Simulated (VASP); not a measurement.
# SrNi2As2 (I4/mmm) in VASP: single point with PBEsol

Aim: the single point of SrNi2As2 with PBEsol.

Everything below comes from runs of VASP 6.6.1. Logs are shortened: lines on timing, memory, paths and dates and some standing lists are left out, and cuts for length are marked.

## Step 1: The cell of the first run

It takes space group I4/mmm (No. 139, tetragonal). Conventional cell: a = 4.064 Å, b = 4.064 Å, c = 10.471 Å, α = 90.00°, β = 90.00°, γ = 90.00°. Within 4.2 Å of Sr (site symmetry 4/mmm) lie 10 As at 3.22 to 3.78 Å and 8 Ni at 3.31 Å and 4 Sr at 4.06 Å. Ni (site symmetry -4m2) has 4 As at 2.34 Å and 4 Ni at 2.87 Å within 3.1 Å. Within 3.3 Å of As (site symmetry 4mm) lie 4 Ni at 2.34 Å and 1 As at 2.91 Å and 4 Sr at 3.22 Å.

## Step 2: Single point, PBEsol

File INCAR:

```
SYSTEM = SrNi2As2
ALGO = Fast
EDIFF = 1E-6
ENCUT = 520
GGA = PS
ISIF = 2
ISMEAR = 0
LASPH = .True.
LCHARG = .False.
LREAL = .False.
LWAVE = .False.
NBANDS = 28
NELM = 80
PREC = Accurate
SIGMA = 0.1
```

File KPOINTS:

```
k-points
0
Gamma
  10 10 10
  0 0 0
```

File POSCAR:

```
SrNi2As2
1.0
   -2.0322449629      2.0322449629      5.2354626314
    2.0322449629     -2.0322449629      5.2354626314
    2.0322449629      2.0322449629     -5.2354626314
Sr Ni As
1 2 2
Direct
    0.0000000000      0.0000000000      0.0000000000
    0.7500000000      0.2500000000      0.5000000000
    0.2500000000      0.7500000000      0.5000000000
    0.6391139375      0.6391139375      0.0000000000
    0.3608860625      0.3608860625      0.0000000000
```

Potentials or basis: VASP PAW PBE potentials, release 64 (Sr_sv, Ni, As).

Launch:

```
cat potpaw_PBE.64/Sr_sv/POTCAR potpaw_PBE.64/Ni/POTCAR potpaw_PBE.64/As/POTCAR > POTCAR
mpirun -np 1 vasp_std > vasp.out
```

OUTCAR:

```text
SYSTEM = SrNi2As2
   EDIFF = 1E-6
   ENCUT = 520
   GGA = PS
   ISIF = 2
   ISMEAR = 0
   LASPH = .True.
   LREAL = .False.
   NELM = 80
   PREC = Accurate

 ion  position               nearest neighbor table
   1  0.000  0.000  0.000-   4 3.22   4 3.22   4 3.22   5 3.22   4 3.22   5 3.22   5 3.22   5 3.22
                             2 3.31   3 3.31   2 3.31   3 3.31   2 3.31   2 3.31   3 3.31   3 3.31
   2  0.750  0.250  0.500-   5 2.34   4 2.34   5 2.34   4 2.34   3 2.87   3 2.87   3 2.87   3 2.87
                             1 3.31   1 3.31   1 3.31   1 3.31
   3  0.250  0.750  0.500-   5 2.34   4 2.34   5 2.34   4 2.34   2 2.87   2 2.87   2 2.87   2 2.87
                             1 3.31   1 3.31   1 3.31   1 3.31
   4  0.639  0.639  0.000-   3 2.34   2 2.34   2 2.34   3 2.34   5 2.91   1 3.22   1 3.22   1 3.22
                             1 3.22   1 3.78
   5  0.361  0.361  0.000-   3 2.34   2 2.34   2 2.34   3 2.34   4 2.91   1 3.22   1 3.22   1 3.22
                             1 3.22   1 3.78

  LATTYP: Found a body centered tetragonal cell.
 ALAT       =     4.0644899258
 C/A-ratio  =     2.5761966333

  Lattice vectors:

 A1 = (  -2.0322449629,   2.0322449629,   5.2354626314)
 A2 = (   2.0322449629,  -2.0322449629,   5.2354626314)
 A3 = (   2.0322449629,   2.0322449629,  -5.2354626314)

Analysis of symmetry for initial positions (statically):
=====================================================================
 Subroutine PRICEL returns:
 Original cell was already a primitive cell.

 Routine SETGRP: Setting up the symmetry group for a
 body centered tetragonal supercell.

 Subroutine GETGRP returns: Found 16 space group operations
 (whereof 16 operations were pure point group operations)
 out of a pool of 16 trial point group operations.

The static configuration has the point symmetry D_4h.

Analysis of symmetry for dynamics (positions and initial velocities):
=====================================================================
 Subroutine PRICEL returns:
 Original cell was already a primitive cell.

 Routine SETGRP: Setting up the symmetry group for a
 body centered tetragonal supercell.

 Subroutine GETGRP returns: Found 16 space group operations
 (whereof 16 operations were pure point group operations)
 out of a pool of 16 trial point group operations.

The dynamic configuration has the point symmetry D_4h.

 Subroutine INISYM returns: Found 16 space group operations
 (whereof 16 operations are pure point group operations),
 and found     1 'primitive' translations

[... 104 lines left out ...]
   IBRION =     -1    ionic relax: 0-MD 1-quasi-New 2-CG
   NFREE  =      0    steps in history (QN), initial steepest desc. (CG)
   ISIF   =      2    stress and relaxation
   ISYM   =      2    0-nonsym 1-usesym 2-fastsym
   POTIM  = 0.5000    time-step for ionic-motion
   TEBEG  =    0.0;   TEEND  =   0.0 temperature during run
   PSTRESS=    0.0 pullay stress
   NELECT =      40.0000    total number of electrons
   NUPDOWN=      -1.0000    fix difference up-down
   EMIN   =  10.00;   EMAX   =-10.00  energy-range for DOS
   EFERMI =   0.00;   METHOD = LEGACY
   ISMEAR =     0;   SIGMA  =   0.10  broadening in eV -4-tet -1-fermi 0-gaus
   EFERMI_NEDOS =   21; number of points for ismear=-14 and -15
   IALGO  =     68    algorithm
   IMIX   =      4    mixing-type and parameters
     AMIX     =   0.40;   BMIX     =  1.00
     AMIX_MAG =   1.60;   BMIX_MAG =  1.00
  volume/ion in A,a.u.               =      17.30       116.73
  Fermi-wavevector in a.u.,A,eV,Ry     =   1.266016  2.392423 21.807362  1.602796
  Thomas-Fermi vector in A             =   2.399239
   LORBIT       =      0    0 simple, 1 ext, 2 COOP (PROOUT), +10 PAW based schemes
   GGA     = PS    functional components
   LHFCALC =     F    Hartree Fock is set to
   AEXX    =    0.0000 exact exchange contribution
   IVDW    =     0    specifies the selected vdW correction
   LEPSILON=     F    determine dielectric tensor
   LRPA    =     F    only Hartree local field effects (RPA)
 non-spin polarized calculation
 RMM-DIIS sequential band-by-band and
 Gauss-broadening in eV      SIGMA  =   0.10
  energy-cutoff  :      520.00
  volume of cell :       86.49
 maximum number of plane-waves:      2349
 NGX is ok and might be reduce to    48
   NGX = 23   NGY = 23   NGZ = 23

 number of electron      39.9999995 magnetization

 Free energy of the ion-electron system (eV)
  ---------------------------------------------------
  ext. energy  EPLUGINS =         0.00000000
  ---------------------------------------------------
  free energy    TOTEN  =       -27.84927761 eV

  energy without entropy =      -27.83318130  energy(sigma->0) =      -27.84122945

 E-fermi :   6.3909     XC(G=0): -11.1434

 val. band max:        6.3807082513   @ k =   0.3000   0.2000   0.2000
 cond. band min:       6.3933070378   @ k =   0.3000   0.1000   0.1000
 fundamental gap:      0.0125987865
 Fermi energy:         6.3909496377

 k-point     1 :       0.0000    0.0000    0.0000
  band No.  band energies     occupation
      1     -28.4578      2.00000
      2     -10.6184      2.00000
      3     -10.5340      2.00000
      4     -10.5340      2.00000
      5      -6.6690      2.00000
      6      -4.0783      2.00000
[... 733 lines left out ...]
     27      12.3315      0.00000
     28      12.7682      0.00000

 [... further k-points ...]

------------------------ aborting loop because EDIFF is reached ----------------------------------------

  FORCE on cell =-STRESS in cart. coord.  units (eV):
  Direction    XX          YY          ZZ          XY          YZ          ZX
  --------------------------------------------------------------------------------------
  -------------------------------------------------------------------------------------
  Total        0.6409889      0.6409889     -0.3831484      0.0000000      0.0000000     -0.0000000
  in kB       11.8739143     11.8739143     -7.0975828      0.0000000      0.0000000     -0.0000000
  external PRESSURE =       5.5500819 kB  Pullay stress =       0.0000000 kB

 VOLUME and BASIS-vectors are now :
 -----------------------------------------------------------------------------
  energy-cutoff  :      520.00
  volume of cell :       86.49
      direct lattice vectors                 reciprocal lattice vectors
    -2.032244963  2.032244963  5.235462631     0.000000000  0.246033332  0.095502544
     2.032244963 -2.032244963  5.235462631     0.246033332  0.000000000  0.095502544
     2.032244963  2.032244963 -5.235462631     0.246033332  0.246033332  0.000000000

 POSITION                                       TOTAL-FORCE (eV/Angst)
 -----------------------------------------------------------------------------------
      0.00000      0.00000      0.00000         0.000000      0.000000      0.000000
      0.00000      2.03224      2.61773         0.000000      0.000000      0.000000
      2.03224      0.00000      2.61773         0.000000      0.000000      0.000000
      0.00000      0.00000      6.69211        -0.000000     -0.000000     -0.008591
      0.00000      0.00000      3.77881         0.000000      0.000000      0.008591
 -----------------------------------------------------------------------------------
    total drift:                                0.000000     -0.000000      0.000000

  FREE ENERGIE OF THE ION-ELECTRON SYSTEM (eV)
  ---------------------------------------------------
  free  energy   TOTEN  =       -27.8492776113 eV

  energy  without entropy=      -27.8331812959  energy(sigma->0) =      -27.84122945
```

OSZICAR:

```text
N       E                     dE             d eps       ncg     rms          rms(c)
DAV:   1     0.288740678055E+03    0.28874E+03   -0.18136E+04  5712   0.154E+03
DAV:   2    -0.592547372864E+01   -0.29467E+03   -0.28350E+03  5776   0.339E+02
DAV:   3    -0.296997987624E+02   -0.23774E+02   -0.23157E+02  6920   0.108E+02
[... 13 lines left out ...]
RMM:  17    -0.278492695296E+02   -0.86774E-05   -0.80607E-05  9501   0.305E-02    0.562E-03
RMM:  18    -0.278492741816E+02   -0.46520E-05   -0.39400E-05  8688   0.211E-02    0.642E-03
RMM:  19    -0.278492762437E+02   -0.20622E-05   -0.19944E-05  7246   0.148E-02    0.652E-03
RMM:  20    -0.278492772236E+02   -0.97981E-06   -0.10577E-05  6929   0.126E-02    0.242E-03
RMM:  21    -0.278492776113E+02   -0.38777E-06   -0.52879E-06  5960   0.855E-03
   1 F= -.27849278E+02 E0= -.27841229E+02  d E =-.160963E-01
```

stdout:

```text
POSCAR found type information on POSCAR SrNiAs
 POSCAR found :  3 types and       5 ions
 scaLAPACK will be used
 -----------------------------------------------------------------------------
|                                                                             |
|                                                                             |
|     You enforced a specific xc type in the INCAR file but a different       |
|     I HOPE YOU KNOW WHAT YOU ARE DOING!                                     |
|                                                                             |
 -----------------------------------------------------------------------------

 LDA part: xc-table for (Slater+PW92), standard interpolation
 POSCAR, INCAR and KPOINTS ok, starting setup
 FFT: planning ... GRIDC
 FFT: planning ... GRID_SOFT
 FFT: planning ... GRID
 WAVECAR not read
 entering main loop
WARNING in EDDRMM: call to ZHEGV failed, returncode =   8  4      9
WARNING in EDDRMM: call to ZHEGV failed, returncode =   6  3     18
WARNING in EDDRMM: call to ZHEGV failed, returncode =   6  3     17
WARNING in EDDRMM: call to ZHEGV failed, returncode =   8  4      5
WARNING in EDDRMM: call to ZHEGV failed, returncode =   8  4     13
WARNING in EDDRMM: call to ZHEGV failed, returncode =   6  3     24
```

Run time: 14 min. Hardware: 1 thread of Intel Xeon Platinum 8259CL at 2.50GHz (Skylake/Cascade Lake), shared host; peak memory 0.5 GiB.

What came out:

```
Free energy            : -27.8493 eV
Pressure               : 0.6 GPa
Largest force          : 0.009 eV/Å
Band gap on the k mesh : zero (bands 20 and 21 overlap by 1.65 eV)
```

Forces on the atoms (eV/Å):
```
Sr   0.000  0.000  0.000
Ni   0.000  0.000  0.000
Ni   0.000  0.000  0.000
As   0.000  0.000 -0.009
As   0.000  0.000  0.009
```

Caveat: the PAW data sets were made with another functional, which shifts forces and pressure a little. Spin polarisation is off, so any magnetic state and its effect on volume and gap are missing.
